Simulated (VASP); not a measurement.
# TaRu (P4/mmm) in VASP: further runs

The runs below take TaRu through single point, with r2SCAN.

Everything below comes from runs of VASP 6.6.1. Logs are shortened: lines on timing, memory, paths and dates and some standing lists are left out, and cuts for length are marked.

## Step 1: The cell of the first run

It takes space group P4/mmm (No. 123, tetragonal). Conventional cell: a = 3.139 Å, b = 3.139 Å, c = 3.091 Å, α = 90.00°, β = 90.00°, γ = 90.00°. Within 3.6 Å of Ta (site symmetry 4/mmm) lie 8 Ru at 2.70 Å and 6 Ta at 3.09 to 3.14 Å. Ru (site symmetry 4/mmm) has 8 Ta at 2.70 Å and 6 Ru at 3.09 to 3.14 Å within 3.6 Å.

## Step 2: Single point, r2SCAN (strain -0.015 along x and y, -0.030 along z)

Contents of POSCAR:

```
TaRu
1.0
    3.1391950000      0.0000000000      0.0000000000
    0.0000000000      3.1391950000      0.0000000000
    0.0000000000      0.0000000000      3.0913900000
Ta Ru
1 1
Direct
    0.5000000000      0.5000000000      0.5000000000
    0.0000000000      0.0000000000      0.0000000000
```

Contents of INCAR.step1:

```
ALGO = Normal
EDIFF = 1E-4
ENCUT = 520
GGA = PE
ISMEAR = 0
LASPH = True
LCHARG = False
LREAL = False
LWAVE = True
NBANDS = 20
NELM = 80
PREC = Accurate
SIGMA = 0.15
```

Contents of INCAR.step2:

```
ALGO = Normal
EDIFF = 1E-7
ENCUT = 520
ISIF = 2
ISMEAR = 0
ISTART = 1
LASPH = True
LCHARG = True
LELF = True
LMIXTAU = True
LREAL = False
LVHAR = True
LWAVE = False
METAGGA = R2SCAN
NBANDS = 20
NELM = 80
PREC = Accurate
SIGMA = 0.15
```

Contents of KPOINTS:

```
k-points
0
Gamma
  16 16 16
```

Potentials or basis: VASP PAW PBE potentials, release 64 (Ta_pv, Ru_pv).

Run with:

```sh
cat potpaw_PBE.64/Ta_pv/POTCAR potpaw_PBE.64/Ru_pv/POTCAR > POTCAR
cp INCAR.step1 INCAR
mpirun -np 1 vasp_std > vasp.out
cp INCAR.step2 INCAR
mpirun -np 1 vasp_std > vasp.out
```

OUTCAR:

```text
EDIFF = 1E-7
   ENCUT = 520
   ISIF = 2
   ISMEAR = 0
   ISTART = 1
   LASPH = True
   LREAL = False
   METAGGA = R2SCAN
   NELM = 80
   PREC = Accurate

 ion  position               nearest neighbor table
   1  0.500  0.500  0.500-   2 2.70   2 2.70   2 2.70   2 2.70   2 2.70   2 2.70   2 2.70   2 2.70

   2  0.000  0.000  0.000-   1 2.70   1 2.70   1 2.70   1 2.70   1 2.70   1 2.70   1 2.70   1 2.70

  LATTYP: Found a simple tetragonal cell.
 ALAT       =     3.1391950000
 C/A-ratio  =     0.9847715736

  Lattice vectors:

 A1 = (   3.1391950000,   0.0000000000,   0.0000000000)
 A2 = (   0.0000000000,   3.1391950000,   0.0000000000)
 A3 = (   0.0000000000,   0.0000000000,   3.0913900000)

Analysis of symmetry for initial positions (statically):
=====================================================================
 Subroutine PRICEL returns:
 Original cell was already a primitive cell.

 Routine SETGRP: Setting up the symmetry group for a
 simple tetragonal supercell.

 Subroutine GETGRP returns: Found 16 space group operations
 (whereof 16 operations were pure point group operations)
 out of a pool of 16 trial point group operations.

The static configuration has the point symmetry D_4h.

Analysis of symmetry for dynamics (positions and initial velocities):
=====================================================================
 Subroutine PRICEL returns:
 Original cell was already a primitive cell.

 Routine SETGRP: Setting up the symmetry group for a
 simple tetragonal supercell.

 Subroutine GETGRP returns: Found 16 space group operations
 (whereof 16 operations were pure point group operations)
 out of a pool of 16 trial point group operations.

The dynamic configuration has the point symmetry D_4h.

 Subroutine INISYM returns: Found 16 space group operations
 (whereof 16 operations are pure point group operations),
 and found     1 'primitive' translations

----------------------------------------------------------------------------------------

                                     Primitive cell

  volume of cell :      30.4642

  direct lattice vectors                    reciprocal lattice vectors
     3.139195000  0.000000000  0.000000000     0.318553005  0.000000000  0.000000000
     0.000000000  3.139195000  0.000000000     0.000000000  0.318553005  0.000000000
     0.000000000  0.000000000  3.091390000     0.000000000  0.000000000  0.323479082

  length of vectors
     3.139195000  3.139195000  3.091390000     0.318553005  0.318553005  0.323479082

  position of ions in fractional coordinates (direct lattice)
     0.500000000  0.500000000  0.500000000
     0.000000000  0.000000000  0.000000000

  ion indices of the primitive-cell ions
   primitive index   ion index
                 1           1
                 2           2

----------------------------------------------------------------------------------------

 KPOINTS: k-points

Automatic generation of k-mesh.
 Grid dimensions read from file:
 generate k-points for:   16   16   16

 Generating k-lattice:

  Cartesian coordinates                     Fractional coordinates (reciprocal lattice)
     0.019909563  0.000000000  0.000000000     0.062500000  0.000000000  0.000000000
     0.000000000  0.019909563  0.000000000     0.000000000  0.062500000  0.000000000
     0.000000000  0.000000000  0.020217443     0.000000000  0.000000000  0.062500000

  Length of vectors
     0.019909563  0.019909563  0.020217443

  Shift w.r.t. Gamma in fractional coordinates (k-lattice)
     0.000000000  0.000000000  0.000000000

 Subroutine IBZKPT returns following result:
 ===========================================

 Found    405 irreducible k-points:

 Following reciprocal coordinates:
            Coordinates               Weight
  0.000000  0.000000  0.000000      1.000000
  0.062500  0.000000  0.000000      4.000000
  0.125000  0.000000  0.000000      4.000000
  0.187500  0.000000  0.000000      4.000000
  0.250000  0.000000  0.000000      4.000000
  0.312500  0.000000  0.000000      4.000000
[... 16 lines left out ...]
  0.437500  0.125000  0.000000      8.000000
  0.500000  0.125000  0.000000      4.000000
 [... further k-points ...]
   k-points           NKPTS =    405   k-points in BZ     NKDIM =    405   number of bands    NBANDS=     20
   number of dos      NEDOS =    301   number of ions     NIONS =      2
   total plane-waves  NPLWV =  13824
   dimension x,y,z NGX =    24 NGY =   24 NGZ =   24
   dimension x,y,z NGXF=    48 NGYF=   48 NGZF=   48
   ions per type =               1   1
   NGX,Y,Z   is equivalent  to a cutoff of  12.71, 12.71, 12.91 a.u.
   NGXF,Y,Z  is equivalent  to a cutoff of  25.42, 25.42, 25.81 a.u.
 SYSTEM =  unknown system
   PREC   = accura    normal or accurate (medium, high low for compatibility)
   ISTART =      1    job   : 0-new  1-cont  2-samecut
   ICHARG =      0    charge: 1-file 2-atom 10-const
   ISPIN  =      1    spin polarized calculation?
   LNONCOLLINEAR =      F non collinear calculations
   LSORBIT =      F    spin-orbit coupling
   LASPH  =      T    aspherical Exc in radial PAW
   ENCUT  =  520.0 eV  38.22 Ry    6.18 a.u.   5.84  5.84  5.75*2*pi/ulx,y,z
   NELM   =     80;   NELMIN=  2; NELMDL=  0     # of ELM steps
   EDIFF  = 0.1E-06   stopping-criterion for ELM
   LREAL  =      F    real-space projection
   EDIFFG = 0.1E-05   stopping-criterion for IOM
   NSW    =      0    number of steps for IOM
   IBRION =     -1    ionic relax: 0-MD 1-quasi-New 2-CG
   NFREE  =      0    steps in history (QN), initial steepest desc. (CG)
   ISIF   =      2    stress and relaxation
   ISYM   =      2    0-nonsym 1-usesym 2-fastsym
   POTIM  = 0.5000    time-step for ionic-motion
   TEBEG  =    0.0;   TEEND  =   0.0 temperature during run
   PSTRESS=    0.0 pullay stress
   NELECT =      25.0000    total number of electrons
   NUPDOWN=      -1.0000    fix difference up-down
   EMIN   =  10.00;   EMAX   =-10.00  energy-range for DOS
   EFERMI =   0.00;   METHOD = LEGACY
   ISMEAR =     0;   SIGMA  =   0.15  broadening in eV -4-tet -1-fermi 0-gaus
   EFERMI_NEDOS =   21; number of points for ismear=-14 and -15
   IALGO  =     38    algorithm
   IMIX   =      4    mixing-type and parameters
     AMIX     =   0.40;   BMIX     =  1.00
     AMIX_MAG =   1.60;   BMIX_MAG =  1.00
  volume/ion in A,a.u.               =      15.23       102.79
  Fermi-wavevector in a.u.,A,eV,Ry     =   1.532703  2.896389 31.962518  2.349179
  Thomas-Fermi vector in A             =   2.639872
   LORBIT       =      0    0 simple, 1 ext, 2 COOP (PROOUT), +10 PAW based schemes
   METAGGA = R2SCAN    functional components
   LHFCALC =     F    Hartree Fock is set to
   AEXX    =    0.0000 exact exchange contribution
   IVDW    =     0    specifies the selected vdW correction
   LEPSILON=     F    determine dielectric tensor
   LRPA    =     F    only Hartree local field effects (RPA)
 non-spin polarized calculation
 Gauss-broadening in eV      SIGMA  =   0.15
  energy-cutoff  :      520.00
  volume of cell :       30.46
 maximum number of plane-waves:       848
 NGX is ok and might be reduce to    24
   NGX = 11   NGY = 11   NGZ = 11

 number of electron      24.9999998 magnetization

 Free energy of the ion-electron system (eV)
  ---------------------------------------------------
  ext. energy  EPLUGINS =         0.00000000
  ---------------------------------------------------
  free energy    TOTEN  =       -74.61439295 eV

  energy without entropy =      -74.58346278  energy(sigma->0) =      -74.59892786

 E-fermi :  10.0957     XC(G=0): -14.7224

 val. band max:       10.0939758601   @ k =   0.4375   0.3750   0.5000
 cond. band min:      10.0958546719   @ k =   0.1875   0.0625   0.5000
 fundamental gap:      0.0018788119
 Fermi energy:        10.0957403177

 k-point     1 :       0.0000    0.0000    0.0000
  band No.  band energies     occupation
      1     -34.6854      2.00000
      2     -34.6854      2.00000
      3     -34.6817      2.00000
      4     -26.1862      2.00000
      5     -26.1862      2.00000
      6     -26.1625      2.00000
[... 12 lines left out ...]
     19      18.6179      0.00000
     20      19.0828      0.00000

 k-point     2 :       0.0625    0.0000    0.0000
  band No.  band energies     occupation
      1     -34.6899      2.00000
      2     -34.6844      2.00000
      3     -34.6808      2.00000
      4     -26.2022      2.00000
      5     -26.1865      2.00000
      6     -26.1626      2.00000
[... 12 lines left out ...]
     19      18.4631      0.00000
     20      19.0741      0.00000

 k-point     3 :       0.1250    0.0000    0.0000
  band No.  band energies     occupation
      1     -34.7029      2.00000
      2     -34.6815      2.00000
      3     -34.6781      2.00000
      4     -26.2477      2.00000
      5     -26.1873      2.00000
      6     -26.1632      2.00000
[... 12 lines left out ...]
     19      18.4627      0.00000
     20      20.1491      0.00000

 k-point     4 :       0.1875    0.0000    0.0000
  band No.  band energies     occupation
      1     -34.7224      2.00000
      2     -34.6773      2.00000
      3     -34.6741      2.00000
      4     -26.3152      2.00000
      5     -26.1885      2.00000
      6     -26.1639      2.00000
[... 12 lines left out ...]
     19      18.4626      0.00000
     20      20.2639      0.00000

 k-point     5 :       0.2500    0.0000    0.0000
  band No.  band energies     occupation
      1     -34.7452      2.00000
      2     -34.6723      2.00000
      3     -34.6694      2.00000
      4     -26.3938      2.00000
      5     -26.1900      2.00000
      6     -26.1648      2.00000
[... 12 lines left out ...]
     19      18.4626      0.00000
     20      20.2641      0.00000
[... 353 lines left out ...]
      6     -26.1621      2.00000
[... 12 lines left out ...]
     19      18.4625      0.00000
     20      20.2629      0.00000

 k-point    22 :       0.3750    0.1250    0.0000
  band No.  band energies     occupation
      1     -34.7893      2.00000
      2     -34.6864      2.00000
      3     -34.6584      2.00000
      4     -26.5225      2.00000
      5     -26.2373      2.00000
      6     -26.1619      2.00000
[... 12 lines left out ...]
     19      18.4624      0.00000
     20      20.2633      0.00000

 k-point    23 :       0.4375    0.1250    0.0000
  band No.  band energies     occupation
      1     -34.8026      2.00000
      2     -34.6846      2.00000
      3     -34.6559      2.00000
      4     -26.5631      2.00000
      5     -26.2367      2.00000
      6     -26.1617      2.00000
[... 12 lines left out ...]
     19      18.4624      0.00000
     20      20.2633      0.00000

 k-point    24 :       0.5000    0.1250    0.0000
  band No.  band energies     occupation
      1     -34.8073      2.00000
      2     -34.6839      2.00000
      3     -34.6551      2.00000
      4     -26.5773      2.00000
      5     -26.2365      2.00000
      6     -26.1617      2.00000
[... 12 lines left out ...]
     19      18.4623      0.00000
     20      20.2632      0.00000

 [... further k-points ...]

------------------------ aborting loop because EDIFF is reached ----------------------------------------

  FORCE on cell =-STRESS in cart. coord.  units (eV):
  Direction    XX          YY          ZZ          XY          YZ          ZX
  --------------------------------------------------------------------------------------
  -------------------------------------------------------------------------------------
  Total        2.0806469      2.0806469      1.5092362      0.0000000      0.0000000     -0.0000000
  in kB      109.4255109    109.4255109     79.3738427      0.0000000      0.0000000     -0.0000000
  external PRESSURE =      99.4082882 kB  Pullay stress =       0.0000000 kB

 VOLUME and BASIS-vectors are now :
 -----------------------------------------------------------------------------
  energy-cutoff  :      520.00
  volume of cell :       30.46
      direct lattice vectors                 reciprocal lattice vectors
     3.139195000  0.000000000  0.000000000     0.318553005  0.000000000  0.000000000
     0.000000000  3.139195000  0.000000000     0.000000000  0.318553005  0.000000000
     0.000000000  0.000000000  3.091390000     0.000000000  0.000000000  0.323479082

 POSITION                                       TOTAL-FORCE (eV/Angst)
 -----------------------------------------------------------------------------------
      1.56960      1.56960      1.54570         0.000000      0.000000      0.000000
      0.00000      0.00000      0.00000         0.000000      0.000000      0.000000
 -----------------------------------------------------------------------------------
    total drift:                                0.000000      0.000000     -0.000000

  FREE ENERGIE OF THE ION-ELECTRON SYSTEM (eV)
  ---------------------------------------------------
  free  energy   TOTEN  =       -74.6143929496 eV

  energy  without entropy=      -74.5834627758  energy(sigma->0) =      -74.59892786
```

It took 5.5 min on 1 thread of Intel Xeon Platinum 8488C (Sapphire Rapids), shared host; peak memory 0.35 GiB.

What came out:

- Free energy: -74.6144 eV
- Pressure: 9.9 GPa
- Band gap on the k mesh: zero (an odd number of electrons rules out a gap without spin polarisation)

Caveat: the cell differs from its parent crystal (strain -0.015 along x and y, -0.030 along z); the cell stands under pressure; the PAW data sets were made with another functional, which shifts forces and pressure a little; spin-orbit coupling is left out, which moves the levels of the heavy elements.

[end of part 1 of 2]
